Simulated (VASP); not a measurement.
# Sr2Mg (P6_3/mmc) in VASP: notebook

Runs on Sr2Mg. Level: r2SCAN. Tasks: single point.

Everything below comes from runs of VASP 6.6.1. Logs are shortened: lines on timing, memory, paths and dates and some standing lists are left out, and cuts for length are marked.

### Step 1. The cell of the first run

It takes space group P6_3/mmc (No. 194, hexagonal). Conventional cell: a = 4.183 Å, b = 4.183 Å, c = 17.097 Å, α = 90.00°, β = 90.00°, γ = 120.00°. Within 4.6 Å of Sr (site symmetry 3m) lie 3 Mg at 3.52 Å and 9 Sr at 4.18 to 4.19 Å. Mg (site symmetry -6m2) has 6 Sr at 3.52 Å and 6 Mg at 4.18 Å within 4.6 Å.

### Step 2. Single point, r2SCAN

The input, POSCAR:

```
Sr2Mg
1.0
    4.1829264038      0.0000000000      0.0000000000
   -2.0914632019      3.6225204742      0.0000000000
    0.0000000000      0.0000000000     17.0974258545
Sr Mg
4 2
Direct
    0.6666666667      0.3333333333      0.4000390000
    0.6666666667      0.3333333333      0.0999610000
    0.3333333333      0.6666666667      0.9000390000
    0.3333333333      0.6666666667      0.5999610000
    0.3333333333      0.6666666667      0.2500000000
    0.6666666667      0.3333333333      0.7500000000
```

The input, INCAR.step1:

```
SYSTEM = Sr2Mg
PREC     = Accurate       ! precision mode
ENCUT    = 520            ! plane-wave cutoff, eV
ISMEAR   = -1             ! smearing method
SIGMA    = 0.15           ! smearing width, eV
LREAL    = .FALSE.        ! projectors in reciprocal space
LASPH    = .TRUE.         ! aspherical terms in the spheres
NELM     = 60             ! most SCF steps
NBANDS   = 31             ! bands
GGA      = PE             ! functional
ALGO     = Normal         ! electronic algorithm
EDIFF    = 1E-4           ! SCF threshold, eV
LWAVE    = .TRUE.         ! write WAVECAR
LCHARG   = .FALSE.        ! write CHGCAR
```

The input, INCAR.step2:

```
SYSTEM = Sr2Mg
PREC     = Accurate       ! precision mode
ENCUT    = 520            ! plane-wave cutoff, eV
EDIFF    = 1E-6           ! SCF threshold, eV
ISMEAR   = -1             ! smearing method
SIGMA    = 0.15           ! smearing width, eV
LREAL    = .FALSE.        ! projectors in reciprocal space
LASPH    = .TRUE.         ! aspherical terms in the spheres
NELM     = 60             ! most SCF steps
ALGO     = Normal         ! electronic algorithm
ISIF     = 2              ! what is computed and relaxed
LWAVE    = .FALSE.        ! write WAVECAR
LCHARG   = .FALSE.        ! write CHGCAR
METAGGA  = R2SCAN         ! meta-GGA
LMIXTAU  = .TRUE.       
NBANDS   = 31             ! bands
ISTART   = 1
```

The input, KPOINTS:

```
regular mesh
0
G
  6 6 2
  0 0 0
```

Potentials or basis: VASP PAW PBE potentials, release 64 (Sr_sv, Mg).

Run with:

```sh
$ cat potpaw_PBE.64/Sr_sv/POTCAR potpaw_PBE.64/Mg/POTCAR > POTCAR
$ cp INCAR.step1 INCAR
$ mpirun -np 1 vasp_std > vasp.out
$ cp INCAR.step2 INCAR
$ mpirun -np 1 vasp_std > vasp.out
```

OUTCAR:

```text
SYSTEM = Sr2Mg
   PREC = Accurate
   ENCUT = 520
   EDIFF = 1E-6
   ISMEAR = -1
   LREAL = .FALSE.
   LASPH = .TRUE.
   NELM = 60
   ISIF = 2
   METAGGA = R2SCAN
   ISTART = 1

 ion  position               nearest neighbor table
   1  0.667  0.333  0.400-   5 3.52   5 3.52   5 3.52   4 4.19   4 4.19   4 4.19   2 5.13
   2  0.667  0.333  0.100-   5 3.52   5 3.52   5 3.52   3 4.19   3 4.19   3 4.19   1 5.13
   3  0.333  0.667  0.900-   6 3.52   6 3.52   6 3.52   2 4.19   2 4.19   2 4.19   4 5.13
   4  0.333  0.667  0.600-   6 3.52   6 3.52   6 3.52   1 4.19   1 4.19   1 4.19   3 5.13
   5  0.333  0.667  0.250-   1 3.52   2 3.52   1 3.52   2 3.52   1 3.52   2 3.52
   6  0.667  0.333  0.750-   3 3.52   4 3.52   3 3.52   4 3.52   3 3.52   4 3.52

  LATTYP: Found a hexagonal cell.
 ALAT       =     4.1829264038
 C/A-ratio  =     4.0874316696

  Lattice vectors:

 A1 = (   4.1829264038,   0.0000000000,   0.0000000000)
 A2 = (  -2.0914632019,   3.6225204742,   0.0000000000)
 A3 = (   0.0000000000,   0.0000000000,  17.0974258545)

Analysis of symmetry for initial positions (statically):
=====================================================================
 Subroutine PRICEL returns:
 Original cell was already a primitive cell.

 Routine SETGRP: Setting up the symmetry group for a
 hexagonal supercell.

 Subroutine GETGRP returns: Found 24 space group operations
 (whereof 12 operations were pure point group operations)
 out of a pool of 24 trial point group operations.

The static configuration has the point symmetry D_3d.
 The point group associated with its full space group is D_6h.

Analysis of symmetry for dynamics (positions and initial velocities):
=====================================================================
 Subroutine PRICEL returns:
 Original cell was already a primitive cell.

 Routine SETGRP: Setting up the symmetry group for a
 hexagonal supercell.

 Subroutine GETGRP returns: Found 24 space group operations
 (whereof 12 operations were pure point group operations)
 out of a pool of 24 trial point group operations.

The dynamic configuration has the point symmetry D_3d.
 The point group associated with its full space group is D_6h.

 Subroutine INISYM returns: Found 24 space group operations
 (whereof 12 operations are pure point group operations),
 and found     1 'primitive' translations

[... 92 lines left out ...]
   LREAL  =      F    real-space projection
   EDIFFG = 0.1E-04   stopping-criterion for IOM
   NSW    =      0    number of steps for IOM
   IBRION =     -1    ionic relax: 0-MD 1-quasi-New 2-CG
   NFREE  =      0    steps in history (QN), initial steepest desc. (CG)
   ISIF   =      2    stress and relaxation
   ISYM   =      2    0-nonsym 1-usesym 2-fastsym
   POTIM  = 0.5000    time-step for ionic-motion
   TEBEG  =    0.0;   TEEND  =   0.0 temperature during run
   PSTRESS=    0.0 pullay stress
   NELECT =      44.0000    total number of electrons
   NUPDOWN=      -1.0000    fix difference up-down
   EMIN   =  10.00;   EMAX   =-10.00  energy-range for DOS
   EFERMI =   0.00;   METHOD = LEGACY
   ISMEAR =    -1;   SIGMA  =   0.15  broadening in eV -4-tet -1-fermi 0-gaus
   EFERMI_NEDOS =   21; number of points for ismear=-14 and -15
   IALGO  =     38    algorithm
   IMIX   =      4    mixing-type and parameters
     AMIX     =   0.40;   BMIX     =  1.00
     AMIX_MAG =   1.60;   BMIX_MAG =  1.00
  volume/ion in A,a.u.               =      43.18       291.38
  Fermi-wavevector in a.u.,A,eV,Ry     =   0.906606  1.713236 11.183090  0.821934
  Thomas-Fermi vector in A             =   2.030314
   LORBIT       =      0    0 simple, 1 ext, 2 COOP (PROOUT), +10 PAW based schemes
   METAGGA = R2SCAN    functional components
   LHFCALC =     F    Hartree Fock is set to
   AEXX    =    0.0000 exact exchange contribution
   IVDW    =     0    specifies the selected vdW correction
   LEPSILON=     F    determine dielectric tensor
   LRPA    =     F    only Hartree local field effects (RPA)
 non-spin polarized calculation
  energy-cutoff  :      520.00
  volume of cell :      259.07
 maximum number of plane-waves:      7002
 NGX is ok and might be reduce to    32
   NGX = 15   NGY = 15   NGZ = 63

 number of electron      44.0000000 magnetization

 Free energy of the ion-electron system (eV)
  ---------------------------------------------------
  ext. energy  EPLUGINS =         0.00000000
  ---------------------------------------------------
  free energy    TOTEN  =       -68.18216786 eV

  energy without entropy =      -67.76148904  energy(sigma->0) =      -67.97182845

 E-fermi :   1.7187     XC(G=0):  -8.1078

 val. band max:        1.6905835737   @ k =   0.3333   0.1667   0.0000
 cond. band min:       1.7418577705   @ k =   0.1667  -0.0000   0.0000
 fundamental gap:      0.0512741968
 Fermi energy:         1.7186877227

 k-point     1 :       0.0000    0.0000    0.0000
  band No.  band energies     occupation
      1     -35.9497      2.00000
      2     -35.9495      2.00000
      3     -35.9396      2.00000
      4     -35.9393      2.00000
      5     -17.4229      2.00000
      6     -17.4114      2.00000
[... 465 lines left out ...]
     30       3.0889      0.00022
     31       3.2809      0.00006

------------------------ aborting loop because EDIFF is reached ----------------------------------------

  FORCE on cell =-STRESS in cart. coord.  units (eV):
  Direction    XX          YY          ZZ          XY          YZ          ZX
  --------------------------------------------------------------------------------------
  -------------------------------------------------------------------------------------
  Total        1.5693695      1.5693695      2.8844468      0.0000000     -0.0000000      0.0000000
  in kB        9.7054125      9.7054122     17.8382118      0.0000000     -0.0000000      0.0000000
  external PRESSURE =      12.4163455 kB  Pullay stress =       0.0000000 kB

 VOLUME and BASIS-vectors are now :
 -----------------------------------------------------------------------------
  energy-cutoff  :      520.00
  volume of cell :      259.07
      direct lattice vectors                 reciprocal lattice vectors
     4.182926404  0.000000000  0.000000000     0.239067080  0.138025445  0.000000000
    -2.091463202  3.622520474  0.000000000     0.000000000  0.276050890  0.000000000
     0.000000000  0.000000000 17.097425854     0.000000000  0.000000000  0.058488337

 POSITION                                       TOTAL-FORCE (eV/Angst)
 -----------------------------------------------------------------------------------
      2.09146      1.20751      6.83964        -0.000000      0.000000      0.019546
      2.09146      1.20751      1.70908        -0.000000      0.000000     -0.019546
     -0.00000      2.41501     15.38835         0.000000     -0.000000      0.019546
     -0.00000      2.41501     10.25779         0.000000     -0.000000     -0.019546
     -0.00000      2.41501      4.27436         0.000000      0.000000     -0.000000
      2.09146      1.20751     12.82307        -0.000000      0.000000     -0.000000
 -----------------------------------------------------------------------------------
    total drift:                               -0.000000      0.000000     -0.000000

  FREE ENERGIE OF THE ION-ELECTRON SYSTEM (eV)
  ---------------------------------------------------
  free  energy   TOTEN  =       -68.1821678581 eV

  energy  without entropy=      -67.7614890401  energy(sigma->0) =      -67.97182845
```

OSZICAR.step1:

```text
N       E                     dE             d eps       ncg     rms          rms(c)
DAV:   1     0.271168969843E+03    0.27117E+03   -0.19434E+04   868   0.119E+03
DAV:   2     0.158542018504E+02   -0.25531E+03   -0.24938E+03  1027   0.274E+02
DAV:   3    -0.771937864119E+01   -0.23574E+02   -0.23250E+02  1370   0.591E+01
DAV:   4    -0.921370293793E+01   -0.14943E+01   -0.14866E+01  1283   0.141E+01
DAV:   5    -0.928949853516E+01   -0.75796E-01   -0.75767E-01  1313   0.270E+00    0.271E+01
DAV:   6    -0.926493406677E+01    0.24564E-01   -0.95563E-02  1114   0.176E+00    0.150E+01
DAV:   7    -0.926045404802E+01    0.44800E-02   -0.82866E-02  1036   0.193E+00    0.888E-01
DAV:   8    -0.926028614725E+01    0.16790E-03   -0.60089E-03  1428   0.303E-01    0.280E-01
DAV:   9    -0.926031167858E+01   -0.25531E-04   -0.87979E-04  1130   0.137E-01
   1 F= -.92603117E+01 E0= -.90434404E+01  d E =-.433743E+00
```

It took 5.5 min on 1 thread of Oxide Virtual Turin-like, shared host; peak memory 0.38 GiB.

Results:

```
Free energy            : -68.1822 eV
Pressure               : 1.2 GPa
Largest force          : 0.020 eV/Å
Band gap on the k mesh : zero (bands 22 and 23 overlap by 0.46 eV)
```

Forces on the atoms (eV/Å):
```
Sr   0.000  0.000  0.020
Sr   0.000  0.000 -0.020
Sr   0.000  0.000  0.020
Sr   0.000  0.000 -0.020
Mg   0.000  0.000  0.000
Mg   0.000  0.000  0.000
```

Levels at points of the mesh, in eV from the Fermi level:
```
           k point  band 19  band 20  band 21  band 22  band 23  band 24  band 25  band 26
(0.00, 0.00, 0.00)    -3.34    -2.07    -1.94    -0.34     0.63     1.80     2.30     2.65
(0.50, 0.00, 0.00)    -1.46    -1.28    -0.68    -0.47     0.05     0.19     0.60     0.69
(0.00, 0.00, 0.50)    -2.90    -2.90    -1.00    -1.00     1.19     1.19     2.71     2.71
(0.50, 0.00, 0.50)    -1.39    -1.39    -0.55    -0.55     0.12     0.12     0.61     0.61
```

Caveat: the PAW data sets were made with another functional, which shifts forces and pressure a little.

### Step 3. Single point, r2SCAN

This run uses another cell than the first one, of 44.54 Å³/atom.

POSCAR: that of step 2 with these lines changed.

```diff
@@ -2,5 +2,5 @@
 1.0
-    4.1829264038      0.0000000000      0.0000000000
-   -2.0914632019      3.6225204742      0.0000000000
-    0.0000000000      0.0000000000     17.0974258545
+    4.2265016899      0.0000000000      0.0000000000
+   -2.1132508449      3.6602577783      0.0000000000
+    0.0000000000      0.0000000000     17.2755368587
 Sr Mg
```

The input, INCAR.step1:

```
SYSTEM = Sr2Mg
PREC = Accurate
ENCUT = 520
ISMEAR = -1
SIGMA = 0.15
LREAL = .FALSE.
LASPH = .TRUE.
NELM = 80
NBANDS = 31
GGA = PE
ALGO = Normal
EDIFF = 1E-4
LWAVE = .TRUE.
LCHARG = .FALSE.
```

The input, INCAR.step2:

```
SYSTEM = Sr2Mg
PREC = Accurate
ENCUT = 520
EDIFF = 1E-7
ISMEAR = -1
SIGMA = 0.15
LREAL = .FALSE.
LASPH = .TRUE.
NELM = 80
ALGO = Normal
ISIF = 2
LWAVE = .FALSE.
LCHARG = .FALSE.
METAGGA = R2SCAN
LMIXTAU = .TRUE.
NBANDS = 31
ISTART = 1
```

KPOINTS is that of step 2.

Potentials or basis: VASP PAW PBE potentials, release 64 (Sr_sv, Mg).

Run with:

```sh
$ cat potpaw_PBE.64/Sr_sv/POTCAR potpaw_PBE.64/Mg/POTCAR > POTCAR
$ cp INCAR.step1 INCAR
$ mpirun -np 1 vasp_std > vasp.out
$ cp INCAR.step2 INCAR
$ mpirun -np 1 vasp_std > vasp.out
```

OUTCAR:

```text
SYSTEM = Sr2Mg
   PREC = Accurate
   ENCUT = 520
   EDIFF = 1E-7
   ISMEAR = -1
   LREAL = .FALSE.
   LASPH = .TRUE.
   NELM = 80
   ISIF = 2
   METAGGA = R2SCAN
   ISTART = 1

 ion  position               nearest neighbor table
   1  0.667  0.333  0.400-   5 3.56   5 3.56   5 3.56   4 4.23   4 4.23   4 4.23
   2  0.667  0.333  0.100-   5 3.56   5 3.56   5 3.56   3 4.23   3 4.23   3 4.23
   3  0.333  0.667  0.900-   6 3.56   6 3.56   6 3.56   2 4.23   2 4.23   2 4.23
[... 675 lines left out ...]
  -------------------------------------------------------------------------------------
  Total        0.7735178      0.7735178      1.8757366      0.0000000     -0.0000000     -0.0000000
  in kB        4.6372085      4.6372084     11.2449665      0.0000000     -0.0000000     -0.0000000
  external PRESSURE =       6.8397945 kB  Pullay stress =       0.0000000 kB

 VOLUME and BASIS-vectors are now :
 -----------------------------------------------------------------------------
  energy-cutoff  :      520.00
  volume of cell :      267.25
      direct lattice vectors                 reciprocal lattice vectors
     4.226501690  0.000000000  0.000000000     0.236602295  0.136602401  0.000000000
    -2.113250845  3.660257778  0.000000000     0.000000000  0.273204802  0.000000000
     0.000000000  0.000000000 17.275536859     0.000000000  0.000000000  0.057885321

 POSITION                                       TOTAL-FORCE (eV/Angst)
 -----------------------------------------------------------------------------------
      2.11325      1.22009      6.91089        -0.000000      0.000000     -0.006363
      2.11325      1.22009      1.72688        -0.000000      0.000000      0.006363
     -0.00000      2.44017     15.54866         0.000000      0.000000     -0.006363
     -0.00000      2.44017     10.36465         0.000000      0.000000      0.006363
     -0.00000      2.44017      4.31888         0.000000     -0.000000      0.000000
      2.11325      1.22009     12.95665        -0.000000      0.000000      0.000000
 -----------------------------------------------------------------------------------
    total drift:                               -0.000000      0.000000     -0.000000

  FREE ENERGIE OF THE ION-ELECTRON SYSTEM (eV)
  ---------------------------------------------------
  free  energy   TOTEN  =       -68.2315193892 eV

  energy  without entropy=      -67.8063490042  energy(sigma->0) =      -68.01893420
```

Run time: 12 min. Hardware: 1 thread of Oxide Virtual Turin-like, shared host; peak memory 0.39 GiB.

Results:

```
Free energy            : -68.2315 eV
Pressure               : 0.7 GPa
Largest force          : 0.006 eV/Å
Band gap on the k mesh : zero (bands 22 and 23 overlap by 0.47 eV)
```

Forces on the atoms (eV/Å):
```
Sr   0.000  0.000 -0.006
Sr   0.000  0.000  0.006
Sr   0.000  0.000 -0.006
Sr   0.000  0.000  0.006
Mg   0.000  0.000  0.000
Mg   0.000  0.000  0.000
```

Caveat: the PAW data sets were made with another functional, which shifts forces and pressure a little.

[end of part 1 of 3]

The gap in the log of VASP goes by the Fermi energy; the results here count the filled bands.